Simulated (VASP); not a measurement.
# TePdSe (P3m1) in VASP: further runs, part 2 of 2

VASP 6.6.1.

### Step 4. Single point, r2SCAN (21.05 Å³/atom)

This run uses another cell than the first one, of 21.05 Å³/atom.

The input, POSCAR:

```
TePdSe
1.0
    3.8472680470      0.0000000000      0.0000000000
   -1.9236340235      3.3318318639      0.0000000000
    0.0000000000      0.0000000000      4.9262349495
Te Pd Se
1 1 1
Direct
    0.0000000000      0.0000000000      0.7305487900
    0.3333333333      0.6666666667      0.0089106300
    0.6666666667      0.3333333333      0.2605405800
```

The input, INCAR.step1:

```
SYSTEM = TePdSe
PREC = Accurate ; ENCUT = 550
ISMEAR = -1 ; SIGMA = 0.05
LREAL = .FALSE. ; LASPH = .TRUE.
NELM = 120 ; NBANDS = 18
GGA = PE ; ALGO = Normal
EDIFF = 1E-5 ; LWAVE = .TRUE.
LCHARG = .FALSE. ; GGA_COMPAT = .FALSE.
```

The input, INCAR.step2:

```
SYSTEM = TePdSe
PREC = Accurate ; ENCUT = 550
EDIFF = 1E-6 ; ISMEAR = -1
SIGMA = 0.05 ; LREAL = .FALSE.
LASPH = .TRUE. ; NELM = 120
ALGO = Normal ; ISIF = 2
LWAVE = .FALSE. ; LCHARG = .FALSE.
METAGGA = R2SCAN ; LMIXTAU = .TRUE.
NBANDS = 18 ; ISTART = 1
GGA_COMPAT = .FALSE.
```

The input, KPOINTS:

```
regular mesh
0
G
  8 8 5
  0 0 0
```

Potentials or basis: VASP PAW PBE potentials, release 64 (Te, Pd, Se).

Run with:

```bash
$ cat potpaw_PBE.64/Te/POTCAR potpaw_PBE.64/Pd/POTCAR potpaw_PBE.64/Se/POTCAR > POTCAR
$ cp INCAR.step1 INCAR
$ mpirun -np 1 vasp_std > vasp.out
$ cp INCAR.step2 INCAR
$ mpirun -np 1 vasp_std > vasp.out
```

OUTCAR:

```text
SYSTEM = TePdSe
   PREC = Accurate
   ENCUT = 550
   EDIFF = 1E-6
   ISMEAR = -1
   LREAL = .FALSE.
   LASPH = .TRUE.
   NELM = 120
   ISIF = 2
   METAGGA = R2SCAN
   ISTART = 1

 ion  position               nearest neighbor table
   1  0.000  0.000  0.731-   2 2.61   2 2.61   2 2.61   3 3.21   3 3.21   3 3.21
   2  0.333  0.667  0.009-   3 2.54   3 2.54   3 2.54   1 2.61   1 2.61   1 2.61
   3  0.667  0.333  0.261-   2 2.54   2 2.54   2 2.54   1 3.21   1 3.21   1 3.21

  LATTYP: Found a hexagonal cell.
 ALAT       =     3.8472680470
 C/A-ratio  =     1.2804501504

  Lattice vectors:

 A1 = (   3.8472680470,   0.0000000000,   0.0000000000)
 A2 = (  -1.9236340235,   3.3318318639,   0.0000000000)
 A3 = (   0.0000000000,   0.0000000000,   4.9262349495)

Analysis of symmetry for initial positions (statically):
=====================================================================
 Subroutine PRICEL returns:
 Original cell was already a primitive cell.

 Routine SETGRP: Setting up the symmetry group for a
 hexagonal supercell.

 Subroutine GETGRP returns: Found  6 space group operations
 (whereof  6 operations were pure point group operations)
 out of a pool of 24 trial point group operations.

The static configuration has the point symmetry C_3v.

Analysis of symmetry for dynamics (positions and initial velocities):
=====================================================================
 Subroutine PRICEL returns:
 Original cell was already a primitive cell.

 Routine SETGRP: Setting up the symmetry group for a
 hexagonal supercell.

 Subroutine GETGRP returns: Found  6 space group operations
 (whereof  6 operations were pure point group operations)
 out of a pool of 24 trial point group operations.

The dynamic configuration has the point symmetry C_3v.

 Subroutine INISYM returns: Found  6 space group operations
[... 115 lines left out ...]
   EFERMI_NEDOS =   21; number of points for ismear=-14 and -15
   IALGO  =     38    algorithm
   IMIX   =      4    mixing-type and parameters
     AMIX     =   0.40;   BMIX     =  1.00
     AMIX_MAG =   1.60;   BMIX_MAG =  1.00
  volume/ion in A,a.u.               =      21.05       142.04
  Fermi-wavevector in a.u.,A,eV,Ry     =   1.151946  2.176863 18.054658  1.326980
  Thomas-Fermi vector in A             =   2.288600
   LORBIT       =      0    0 simple, 1 ext, 2 COOP (PROOUT), +10 PAW based schemes
   METAGGA = R2SCAN    functional components
   LHFCALC =     F    Hartree Fock is set to
   AEXX    =    0.0000 exact exchange contribution
   IVDW    =     0    specifies the selected vdW correction
   LEPSILON=     F    determine dielectric tensor
   LRPA    =     F    only Hartree local field effects (RPA)
 non-spin polarized calculation
  energy-cutoff  :      550.00
  volume of cell :       63.15
 maximum number of plane-waves:      1879
 NGX is ok and might be reduce to    30
   NGX = 15   NGY = 15   NGZ = 19

 number of electron      22.0000002 magnetization

 Free energy of the ion-electron system (eV)
  ---------------------------------------------------
  ext. energy  EPLUGINS =         0.00000000
  ---------------------------------------------------
  free energy    TOTEN  =       -63.58801453 eV

  energy without entropy =      -63.57464215  energy(sigma->0) =      -63.58132834

 E-fermi :   7.9112     XC(G=0): -11.4375

 val. band max:        7.8996764330   @ k =   0.0000   0.2500   0.2000
 cond. band min:       7.9130330391   @ k =   0.2500   0.2500   0.0000
 fundamental gap:      0.0133566061
 Fermi energy:         7.9111591722

 k-point     1 :       0.0000    0.0000    0.0000
  band No.  band energies     occupation
      1      -7.5146      2.00000
      2      -3.7721      2.00000
      3       0.9452      2.00000
      4       2.0021      2.00000
      5       2.0021      2.00000
      6       3.9669      2.00000
[... 481 lines left out ...]
      5       2.5393      2.00000
      6       3.2861      2.00000
[... 10 lines left out ...]
     17      16.5761      0.00000
     18      17.4412      0.00000

 [... further k-points ...]

------------------------ aborting loop because EDIFF is reached ----------------------------------------

  FORCE on cell =-STRESS in cart. coord.  units (eV):
  Direction    XX          YY          ZZ          XY          YZ          ZX
  --------------------------------------------------------------------------------------
  -------------------------------------------------------------------------------------
  Total        2.9809481      2.9809481      2.4584995      0.0000000      0.0000000      0.0000000
  in kB       75.6335275     75.6335275     62.3778013      0.0000000      0.0000000      0.0000000
  external PRESSURE =      71.2149521 kB  Pullay stress =       0.0000000 kB

 VOLUME and BASIS-vectors are now :
 -----------------------------------------------------------------------------
  energy-cutoff  :      550.00
  volume of cell :       63.15
      direct lattice vectors                 reciprocal lattice vectors
     3.847268047  0.000000000  0.000000000     0.259924702  0.150067597  0.000000000
    -1.923634024  3.331831864  0.000000000     0.000000000  0.300135193  0.000000000
     0.000000000  0.000000000  4.926234950     0.000000000  0.000000000  0.202994784

 POSITION                                       TOTAL-FORCE (eV/Angst)
 -----------------------------------------------------------------------------------
      0.00000      0.00000      3.59885         0.000000     -0.000000     -0.579866
     -0.00000      2.22122      0.04390        -0.000000      0.000000      0.149534
      1.92363      1.11061      1.28348        -0.000000      0.000000      0.430332
 -----------------------------------------------------------------------------------
    total drift:                                0.000000      0.000000      0.001121

  FREE ENERGIE OF THE ION-ELECTRON SYSTEM (eV)
  ---------------------------------------------------
  free  energy   TOTEN  =       -63.5880145308 eV

  energy  without entropy=      -63.5746421513  energy(sigma->0) =      -63.58132834
```

Run time: 4.6 min. Hardware: 1 thread of Intel Xeon (Emerald Rapids), shared host; peak memory 0.23 GiB.

What came out:

* Free energy: -63.5880 eV
* Pressure: 7.1 GPa
* Largest force: 0.580 eV/Å
* Band gap on the k mesh: zero (bands 11 and 12 overlap by 1.41 eV)

Forces on the atoms (eV/Å):
```
Te   0.000  0.000 -0.580
Pd   0.000  0.000  0.150
Se   0.000  0.000  0.430
```

Levels at points of the mesh, in eV from the Fermi level:
```
           k point  band 8  band 9  band 10  band 11  band 12  band 13  band 14  band 15
(0.00, 0.00, 0.00)   -2.67   -0.55    -0.55     0.93     0.93     1.60     3.58     6.31
(0.50, 0.00, 0.00)   -3.70   -3.54    -3.29    -2.60     0.16     2.43     4.79     6.78
```

Caveat: the cell stands under pressure; the PAW data sets were made with another functional, which shifts forces and pressure a little; spin-orbit coupling is left out, which moves the levels of the heavy elements.

### Step 5. Single point, LDA (22.84 Å³/atom)

This run uses another cell than the first one, of 22.84 Å³/atom.

The input, INCAR:

```
SYSTEM = TePdSe
  PREC = Accurate
  ENCUT = 500
  EDIFF = 1E-6
  ISMEAR = -1
  SIGMA = 0.05
  LREAL = .False.
  LASPH = .True.
  NELM = 120
  ALGO = Normal
  ISIF = 2
  LWAVE = .False.
  LCHARG = .False.
  GGA = CA
  NBANDS = 18
  GGA_COMPAT = .False.
```

The input, KPOINTS:

```
regular mesh
0
Gamma
  8 8 5
  0 0 0
```

The input, POSCAR:

```
TePdSe
1.0
    3.9534527403      0.0000000000      0.0000000000
   -1.9767263702      3.4237905058      0.0000000000
    0.0000000000      0.0000000000      5.0621991560
Te Pd Se
1 1 1
Direct
    0.0000000000      0.0000000000      0.7305487900
    0.3333333333      0.6666666667      0.0089106300
    0.6666666667      0.3333333333      0.2605405800
```

Potentials or basis: VASP PAW LDA potentials, release 64 (Te, Pd, Se).

Run with:

```bash
$ cat potpaw_LDA.64/Te/POTCAR potpaw_LDA.64/Pd/POTCAR potpaw_LDA.64/Se/POTCAR > POTCAR
$ mpirun -np 1 vasp_std > vasp.out
```

Run time: 41 s. Hardware: 1 thread of Intel Xeon 8481C, shared host; peak memory 0.19 GiB.

Results (log left out):

* Free energy: -15.4681 eV
* Pressure: -6.7 GPa
* Largest force: 0.330 eV/Å
* Band gap on the k mesh: zero (bands 11 and 12 overlap by 1.32 eV)

Forces on the atoms (eV/Å):
```
Te   0.000  0.000  0.307
Pd   0.000  0.000  0.023
Se   0.000  0.000 -0.330
```

Stress tensor (GPa, compression positive):
```
-6.84  0.00  0.00
 0.00 -6.84  0.00
 0.00  0.00 -6.51
```

Levels at points of the mesh, in eV from the Fermi level:
```tsv
k point	band 9	band 10	band 11	band 12	band 13	band 14
(0.00, 0.00, 0.00)	-0.33	-0.33	0.89	0.89	1.41	3.33
(0.50, 0.00, 0.00)	-2.90	-2.74	-2.28	0.20	2.15	4.52
```

Caveat: the cell stands under tension; spin-orbit coupling is left out, which moves the levels of the heavy elements.

### Step 6. Overview

| level | potentials or basis | cell | cutoff (eV) | gap on the mesh (eV) | pressure (GPa) | largest force (eV/Å) |
| --- | --- | --- | --- | --- | --- | --- |
| LDA | VASP PAW LDA potentials, release 64 (Te, Pd, Se) | a = 3.979, b = 3.979, c = 5.095 Å, angles 90.0, 90.0, 120.0°, 3 atoms | 500 | none | -8.1 | 0.44 |
| LDA | VASP PAW LDA potentials, release 64 (Te, Pd, Se) | a = 3.874, b = 3.874, c = 4.961 Å, angles 90.0, 90.0, 120.0°, 3 atoms | 500 | none | -1.1 | 0.19 |
| r2SCAN | VASP PAW PBE potentials, release 64 (Te, Pd, Se) | a = 3.847, b = 3.847, c = 4.926 Å, angles 90.0, 90.0, 120.0°, 3 atoms | 550 | none | 7.1 | 0.58 |
| LDA | VASP PAW LDA potentials, release 64 (Te, Pd, Se) | a = 3.953, b = 3.953, c = 5.062 Å, angles 90.0, 90.0, 120.0°, 3 atoms | 500 | none | -6.7 | 0.33 |

Alike in all rows: task single point; no spin polarisation; k mesh 8 × 8 × 5; smearing fermi-dirac 0.05 eV.

Caveats: spin-orbit coupling is left out, which moves the levels of the heavy elements; the cell stands under tension (at least some runs); the cell stands under pressure (at least some runs); the PAW data sets were made with another functional, which shifts forces and pressure a little (at least some runs).

Absolute energies hang on the potentials; compare differences alone.

The gap in the log of VASP goes by the Fermi energy; the results here count the filled bands.